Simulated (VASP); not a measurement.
# Sr3BiP (Pm-3m) in VASP: single point with r2SCAN

Aim: the single point of Sr3BiP with r2SCAN.

All numbers are computed with VASP 6.6.1; they aren't measurements. Logs are shortened: lines on timing, memory, paths and dates and some standing lists are left out, and cuts for length are marked.

### 1 The cell of the first run

Symmetry: Pm-3m, No. 221, cubic system. Conventional cell: a = 5.777 Å, b = 5.777 Å, c = 5.777 Å, α = 90.00°, β = 90.00°, γ = 90.00°. Sr (site symmetry 4/mmm) has 2 P at 2.89 Å within 3.8 Å. Bi (site symmetry m-3m) has 12 Sr at 4.08 Å and 8 P at 5.00 Å within 5.4 Å. P (site symmetry m-3m) has 6 Sr at 2.89 Å within 3.8 Å.

### 2 Single point, r2SCAN

Contents of POSCAR:

```
Sr3BiP
1.0
    5.7767490000      0.0000000000      0.0000000000
    0.0000000000      5.7767490000      0.0000000000
    0.0000000000      0.0000000000      5.7767490000
Sr Bi P
3 1 1
Direct
    0.0000000000      0.5000000000      0.5000000000
    0.5000000000      0.0000000000      0.5000000000
    0.5000000000      0.5000000000      0.0000000000
    0.0000000000      0.0000000000      0.0000000000
    0.5000000000      0.5000000000      0.5000000000
```

Contents of INCAR.step1:

```
SYSTEM = Sr3BiP
ALGO     = Normal         ! electronic algorithm
EDIFF    = 1E-4           ! SCF threshold, eV
ENCUT    = 520            ! plane-wave cutoff, eV
GGA      = PE             ! functional
ISMEAR   = 0              ! smearing method
LASPH    = .TRUE.         ! aspherical terms in the spheres
LCHARG   = .FALSE.        ! write CHGCAR
LREAL    = .FALSE.        ! projectors in reciprocal space
LWAVE    = .TRUE.         ! write WAVECAR
NBANDS   = 33             ! bands
NELM     = 80             ! most SCF steps
PREC     = Accurate       ! precision mode
SIGMA    = 0.1            ! smearing width, eV
```

Contents of INCAR.step2:

```
SYSTEM = Sr3BiP
ALGO     = Normal         ! electronic algorithm
EDIFF    = 1E-6           ! SCF threshold, eV
ENCUT    = 520            ! plane-wave cutoff, eV
ISIF     = 2              ! what is computed and relaxed
ISMEAR   = 0              ! smearing method
ISTART   = 1            
LASPH    = .TRUE.         ! aspherical terms in the spheres
LCHARG   = .TRUE.         ! write CHGCAR
LELF     = .TRUE.         ! ELF
LMIXTAU  = .TRUE.       
LREAL    = .FALSE.        ! projectors in reciprocal space
LVHAR    = .TRUE.       
LWAVE    = .FALSE.        ! write WAVECAR
METAGGA  = R2SCAN         ! meta-GGA
NBANDS   = 33             ! bands
NELM     = 80             ! most SCF steps
PREC     = Accurate       ! precision mode
SIGMA    = 0.1            ! smearing width, eV
```

Contents of KPOINTS:

```
k-points
0
G
  3 3 3
  0 0 0
```

Potentials or basis: VASP PAW PBE potentials, release 64 (Sr_sv, Bi_d, P).

On the command line:

```bash
cat potpaw_PBE.64/Sr_sv/POTCAR potpaw_PBE.64/Bi_d/POTCAR potpaw_PBE.64/P/POTCAR > POTCAR
cp INCAR.step1 INCAR
mpirun -np 1 vasp_std > vasp.out
cp INCAR.step2 INCAR
mpirun -np 1 vasp_std > vasp.out
```

OUTCAR:

```text
SYSTEM = Sr3BiP
   EDIFF = 1E-6
   ENCUT = 520
   ISIF = 2
   ISMEAR = 0
   ISTART = 1
   LASPH = .TRUE.
   LREAL = .FALSE.
   METAGGA = R2SCAN
   NELM = 80
   PREC = Accurate

 ion  position               nearest neighbor table
   1  0.000  0.500  0.500-   5 2.89   5 2.89   4 4.08   2 4.08   3 4.08   4 4.08   2 4.08   4 4.08
                             4 4.08   2 4.08   3 4.08   3 4.08   3 4.08   2 4.08
   2  0.500  0.000  0.500-   5 2.89   5 2.89   4 4.08   1 4.08   3 4.08   4 4.08   1 4.08   3 4.08
                             3 4.08   3 4.08   1 4.08   4 4.08   4 4.08   1 4.08
   3  0.500  0.500  0.000-   5 2.89   5 2.89   4 4.08   1 4.08   1 4.08   2 4.08   2 4.08   2 4.08
                             4 4.08   2 4.08   1 4.08   4 4.08   1 4.08   4 4.08
   4  0.000  0.000  0.000-   1 4.08   2 4.08   3 4.08   1 4.08   2 4.08   1 4.08   3 4.08   1 4.08
                             2 4.08   3 4.08   2 4.08   3 4.08
   5  0.500  0.500  0.500-   1 2.89   2 2.89   3 2.89   3 2.89   2 2.89   1 2.89

  LATTYP: Found a simple cubic cell.
 ALAT       =     5.7767490000

  Lattice vectors:

 A1 = (   5.7767490000,   0.0000000000,   0.0000000000)
 A2 = (   0.0000000000,   5.7767490000,   0.0000000000)
 A3 = (   0.0000000000,   0.0000000000,   5.7767490000)

Analysis of symmetry for initial positions (statically):
=====================================================================
 Subroutine PRICEL returns:
 Original cell was already a primitive cell.

 Routine SETGRP: Setting up the symmetry group for a
 simple cubic supercell.

 Subroutine GETGRP returns: Found 48 space group operations
 (whereof 48 operations were pure point group operations)
 out of a pool of 48 trial point group operations.

The static configuration has the point symmetry O_h .

Analysis of symmetry for dynamics (positions and initial velocities):
=====================================================================
 Subroutine PRICEL returns:
 Original cell was already a primitive cell.

 Routine SETGRP: Setting up the symmetry group for a
 simple cubic supercell.

 Subroutine GETGRP returns: Found 48 space group operations
 (whereof 48 operations were pure point group operations)
 out of a pool of 48 trial point group operations.

The dynamic configuration has the point symmetry O_h .

 Subroutine INISYM returns: Found 48 space group operations
 (whereof 48 operations are pure point group operations),
 and found     1 'primitive' translations

[... 80 lines left out ...]
   LREAL  =      F    real-space projection
   EDIFFG = 0.1E-04   stopping-criterion for IOM
   NSW    =      0    number of steps for IOM
   IBRION =     -1    ionic relax: 0-MD 1-quasi-New 2-CG
   NFREE  =      0    steps in history (QN), initial steepest desc. (CG)
   ISIF   =      2    stress and relaxation
   ISYM   =      2    0-nonsym 1-usesym 2-fastsym
   POTIM  = 0.5000    time-step for ionic-motion
   TEBEG  =    0.0;   TEEND  =   0.0 temperature during run
   PSTRESS=    0.0 pullay stress
   NELECT =      50.0000    total number of electrons
   NUPDOWN=      -1.0000    fix difference up-down
   EMIN   =  10.00;   EMAX   =-10.00  energy-range for DOS
   EFERMI =   0.00;   METHOD = LEGACY
   ISMEAR =     0;   SIGMA  =   0.10  broadening in eV -4-tet -1-fermi 0-gaus
   EFERMI_NEDOS =   21; number of points for ismear=-14 and -15
   IALGO  =     38    algorithm
   IMIX   =      4    mixing-type and parameters
     AMIX     =   0.40;   BMIX     =  1.00
     AMIX_MAG =   1.60;   BMIX_MAG =  1.00
  volume/ion in A,a.u.               =      38.55       260.18
  Fermi-wavevector in a.u.,A,eV,Ry     =   1.044034  1.972938 14.830447  1.090007
  Thomas-Fermi vector in A             =   2.178769
   LORBIT       =      0    0 simple, 1 ext, 2 COOP (PROOUT), +10 PAW based schemes
   METAGGA = R2SCAN    functional components
   LHFCALC =     F    Hartree Fock is set to
   AEXX    =    0.0000 exact exchange contribution
   IVDW    =     0    specifies the selected vdW correction
   LEPSILON=     F    determine dielectric tensor
   LRPA    =     F    only Hartree local field effects (RPA)
 non-spin polarized calculation
 Gauss-broadening in eV      SIGMA  =   0.10
  energy-cutoff  :      520.00
  volume of cell :      192.77
 maximum number of plane-waves:      5205
 NGX is ok and might be reduce to    48
   NGX = 21   NGY = 21   NGZ = 21

 number of electron      50.0000003 magnetization

 Free energy of the ion-electron system (eV)
  ---------------------------------------------------
  ext. energy  EPLUGINS =         0.00000000
  ---------------------------------------------------
  free energy    TOTEN  =      -118.25404324 eV

  energy without entropy =     -118.25375429  energy(sigma->0) =     -118.25389877

 E-fermi :   2.8206     XC(G=0):  -8.6437

 val. band max:        2.6280162485   @ k =   0.0000   0.0000   0.0000
 cond. band min:       2.9860254232   @ k =   0.0000   0.0000   0.0000
 fundamental gap:      0.3580091748
 Fermi energy:         2.8206412731

 k-point     1 :       0.0000    0.0000    0.0000
  band No.  band energies     occupation
      1     -34.4059      2.00000
      2     -34.3772      2.00000
      3     -34.3772      2.00000
      4     -19.3554      2.00000
      5     -19.3554      2.00000
      6     -19.3554      2.00000
[... 133 lines left out ...]
     32       6.5576      0.00000
     33       6.8024      0.00000

------------------------ aborting loop because EDIFF is reached ----------------------------------------

  FORCE on cell =-STRESS in cart. coord.  units (eV):
  Direction    XX          YY          ZZ          XY          YZ          ZX
  --------------------------------------------------------------------------------------
  -------------------------------------------------------------------------------------
  Total       -0.2789998     -0.2789998     -0.2789998      0.0000000      0.0000000     -0.0000000
  in kB       -2.3188037     -2.3188037     -2.3188037      0.0000000      0.0000000     -0.0000000
  external PRESSURE =      -2.3188037 kB  Pullay stress =       0.0000000 kB

 VOLUME and BASIS-vectors are now :
 -----------------------------------------------------------------------------
  energy-cutoff  :      520.00
  volume of cell :      192.77
      direct lattice vectors                 reciprocal lattice vectors
     5.776749000  0.000000000  0.000000000     0.173107746  0.000000000  0.000000000
     0.000000000  5.776749000  0.000000000     0.000000000  0.173107746  0.000000000
     0.000000000  0.000000000  5.776749000     0.000000000  0.000000000  0.173107746

 POSITION                                       TOTAL-FORCE (eV/Angst)
 -----------------------------------------------------------------------------------
      0.00000      2.88837      2.88837         0.000000      0.000000      0.000000
      2.88837      0.00000      2.88837         0.000000      0.000000      0.000000
      2.88837      2.88837      0.00000         0.000000      0.000000      0.000000
      0.00000      0.00000      0.00000         0.000000      0.000000      0.000000
      2.88837      2.88837      2.88837         0.000000      0.000000      0.000000
 -----------------------------------------------------------------------------------
    total drift:                                0.000000      0.000000     -0.000000

  FREE ENERGIE OF THE ION-ELECTRON SYSTEM (eV)
  ---------------------------------------------------
  free  energy   TOTEN  =      -118.2540432436 eV

  energy  without entropy=     -118.2537542911  energy(sigma->0) =     -118.25389877
```

OSZICAR.step1:

```text
N       E                     dE             d eps       ncg     rms          rms(c)
DAV:   1     0.411198779950E+03    0.41120E+03   -0.23070E+04   264   0.138E+03
DAV:   2     0.229542074938E+02   -0.38824E+03   -0.37454E+03   282   0.367E+02
DAV:   3    -0.179530822334E+02   -0.40907E+02   -0.40109E+02   398   0.114E+02
DAV:   4    -0.204537584737E+02   -0.25007E+01   -0.24848E+01   408   0.254E+01
DAV:   5    -0.205846307118E+02   -0.13087E+00   -0.13083E+00   400   0.411E+00    0.280E+01
DAV:   6    -0.189050412769E+02    0.16796E+01   -0.35829E+00   311   0.503E+00    0.194E+01
DAV:   7    -0.188103864792E+02    0.94655E-01   -0.24892E+00   336   0.534E+00    0.359E+00
DAV:   8    -0.187494963971E+02    0.60890E-01   -0.80056E-01   349   0.254E+00    0.829E-01
DAV:   9    -0.187518491501E+02   -0.23528E-02   -0.64895E-02   344   0.772E-01    0.411E-01
DAV:  10    -0.187510655660E+02    0.78358E-03   -0.13731E-02   319   0.300E-01    0.278E-01
DAV:  11    -0.187514501124E+02   -0.38455E-03   -0.23489E-03   312   0.197E-01    0.823E-02
DAV:  12    -0.187514279896E+02    0.22123E-04   -0.46871E-04   271   0.719E-02
   1 F= -.18751428E+02 E0= -.18748516E+02  d E =-.582303E-02
```

Wall time 3.6 min (1 thread of Intel Xeon 8259CL, shared host); peak memory 0.37 GiB.

What came out:

| Item | Value |
| --- | --- |
| Free energy | -118.2540 eV |
| Pressure | -0.2 GPa |
| Band gap on the k mesh | 0.36 eV, direct |

Caveat: the PAW data sets were made with another functional, which shifts forces and pressure a little; spin-orbit coupling is left out, which moves the levels of the heavy elements.
